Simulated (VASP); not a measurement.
# MnPt3 (Pm-3m) in VASP: notebook, part 2 of 2

VASP 6.6.1. The steps go on from the part before.

### Step 4. Single point, PBEsol, collinear spin, ferromagnetic start (volume scaled by 0.97)

INCAR reads:

```
  ALGO = Normal
  EDIFF = 1E-6
  ENCUT = 520
  GGA = PS
  ISIF = 2
  ISMEAR = 0
  ISPIN = 2
  LASPH = True
  LCHARG = False
  LMAXMIX = 4
  LORBIT = 11
  LREAL = False
  LWAVE = False
  MAGMOM = 4.07 0.17 0.17 0.17
  NBANDS = 34
  NELM = 150
  PREC = Accurate
  SIGMA = 0.1
```

KPOINTS reads:

```
k-points
0
Gamma
  12 12 12
```

POSCAR reads:

```
MnPt3
1.0
    3.8339223005      0.0000000000      0.0000000000
    0.0000000000      3.8339223005      0.0000000000
    0.0000000000      0.0000000000      3.8339223005
Mn Pt
1 3
Direct
    0.0000000000      0.0000000000      0.0000000000
    0.0000000000      0.5000000000      0.5000000000
    0.5000000000      0.0000000000      0.5000000000
    0.5000000000      0.5000000000      0.0000000000
```

Potentials or basis: VASP PAW PBE potentials, release 64 (Mn_pv, Pt).

Command:

```
cat potpaw_PBE.64/Mn_pv/POTCAR potpaw_PBE.64/Pt/POTCAR > POTCAR
mpirun -np 1 vasp_std > vasp.out
```

OUTCAR:

```text
EDIFF = 1E-6
   ENCUT = 520
   GGA = PS
   ISIF = 2
   ISMEAR = 0
   ISPIN = 2
   LASPH = True
   LORBIT = 11
   LREAL = False
   NELM = 150
   PREC = Accurate

 ion  position               nearest neighbor table
   1  0.000  0.000  0.000-   2 2.71   3 2.71   4 2.71   2 2.71   3 2.71   2 2.71   4 2.71   2 2.71
                             3 2.71   4 2.71   3 2.71   4 2.71
   2  0.000  0.500  0.500-   1 2.71   3 2.71   4 2.71   1 2.71   4 2.71   1 2.71   3 2.71   1 2.71
                             3 2.71   4 2.71   4 2.71   3 2.71
   3  0.500  0.000  0.500-   1 2.71   2 2.71   4 2.71   1 2.71   4 2.71   2 2.71   4 2.71   4 2.71
                             1 2.71   2 2.71   1 2.71   2 2.71
   4  0.500  0.500  0.000-   1 2.71   2 2.71   3 2.71   2 2.71   3 2.71   1 2.71   3 2.71   3 2.71
                             1 2.71   2 2.71   2 2.71   1 2.71

  LATTYP: Found a simple cubic cell.
 ALAT       =     3.8339223005

  Lattice vectors:
[... 1944 lines left out ...]

  FORCE on cell =-STRESS in cart. coord.  units (eV):
  Direction    XX          YY          ZZ          XY          YZ          ZX
  --------------------------------------------------------------------------------------
  -------------------------------------------------------------------------------------
  Total        2.8422794      2.8422794      2.8422794      0.0000000      0.0000000      0.0000000
  in kB       80.8067101     80.8067101     80.8067101      0.0000000      0.0000000      0.0000000
  external PRESSURE =      80.8067101 kB  Pullay stress =       0.0000000 kB

 VOLUME and BASIS-vectors are now :
 -----------------------------------------------------------------------------
  energy-cutoff  :      520.00
  volume of cell :       56.35
      direct lattice vectors                 reciprocal lattice vectors
     3.833922300  0.000000000  0.000000000     0.260829490  0.000000000  0.000000000
     0.000000000  3.833922300  0.000000000     0.000000000  0.260829490  0.000000000
     0.000000000  0.000000000  3.833922300     0.000000000  0.000000000  0.260829490

 POSITION                                       TOTAL-FORCE (eV/Angst)
 -----------------------------------------------------------------------------------
      0.00000      0.00000      0.00000         0.000000      0.000000      0.000000
      0.00000      1.91696      1.91696         0.000000      0.000000      0.000000
      1.91696      0.00000      1.91696         0.000000      0.000000      0.000000
      1.91696      1.91696      0.00000         0.000000      0.000000      0.000000
 -----------------------------------------------------------------------------------
    total drift:                                0.000000      0.000000     -0.000000

  FREE ENERGIE OF THE ION-ELECTRON SYSTEM (eV)
  ---------------------------------------------------
  free  energy   TOTEN  =       -31.8207588015 eV

  energy  without entropy=      -31.8058316011  energy(sigma->0) =      -31.81329520

 total charge

# of ion       s       p       d       tot
------------------------------------------
    1        0.308   6.277   4.991  11.575
    2        0.695   0.694   8.075   9.464
    3        0.695   0.694   8.075   9.464
    4        0.695   0.694   8.075   9.464
--------------------------------------------------
tot          2.393   8.358  29.217  39.967

 magnetization (x)

# of ion       s       p       d       tot
------------------------------------------
    1        0.015   0.033   3.597   3.645
    2       -0.018  -0.031   0.175   0.126
    3       -0.018  -0.031   0.175   0.126
    4       -0.018  -0.031   0.175   0.126
--------------------------------------------------
tot         -0.038  -0.059   4.122   4.024
```

It took 6.7 min on 1 thread of Oxide Virtual Turin-like, shared host; peak memory 0.33 GiB.

Results:

```
Free energy                                           : -31.8208 eV
Pressure                                              : 8.1 GPa
Net moment                                            : 4.16 μB per cell
Site moments                                          : Mn +3.65; Pt +0.13 μB
Valence electrons inside the program's atomic spheres : Mn 11.57; Pt 9.46
```

Levels at points of the mesh, in eV from the Fermi level:
Spin up:
```
           k point  band 19  band 20  band 21  band 22  band 23  band 24  band 25  band 26  band 27  band 28
(0.00, 0.00, 0.00)    -0.10    -0.10     0.13     0.63     0.63     0.63     1.66     1.66     1.66     8.88
(0.50, 0.00, 0.00)    -1.94    -1.94    -1.83    -1.12    -0.84    -0.11     0.64     7.79     7.79     7.92
(0.50, 0.50, 0.00)    -2.10    -1.87    -1.67    -1.67    -1.67     0.85     1.67     2.09     2.09    10.93
(0.50, 0.50, 0.50)    -0.58    -0.38    -0.38    -0.38    -0.33    -0.33     0.14     0.14     0.14     5.67
```
Spin down:
```csv
k point,band 17,band 18,band 19,band 20,band 21,band 22
"(0.00, 0.00, 0.00)",0.77,0.77,0.77,1.89,1.89,1.89
"(0.50, 0.00, 0.00)",-2.12,-1.97,-0.72,0.78,0.79,0.79
"(0.50, 0.50, 0.00)",-2.64,-1.76,-1.56,-1.43,1.14,1.14
"(0.50, 0.50, 0.50)",-0.50,-0.50,-0.50,0.28,0.28,0.28
```

Caveat: the PAW data sets were made with another functional, which shifts forces and pressure a little; spin-orbit coupling is left out, which moves the levels of the heavy elements.

### Step 5. The runs side by side

| cell | gap on the mesh (eV) | pressure (GPa) | moment (μB) |
| --- | --- | --- | --- |
| a = 3.900 Å, 4 atoms | none | -5.2 | 4.19 |
| a = 3.794 Å, 4 atoms | none | 18.1 | 4.13 |
| a = 3.834 Å, 4 atoms | none | 8.1 | 4.16 |

Alike in all rows: task single point; level PBEsol; potentials or basis VASP PAW PBE potentials, release 64 (Mn_pv, Pt); spin collinear, ferromagnetic start; k mesh 12 × 12 × 12; cutoff (eV) 520; smearing gaussian 0.1 eV.

Caveats: the PAW data sets were made with another functional, which shifts forces and pressure a little; spin-orbit coupling is left out, which moves the levels of the heavy elements.

Absolute energies hang on the potentials; compare differences alone.
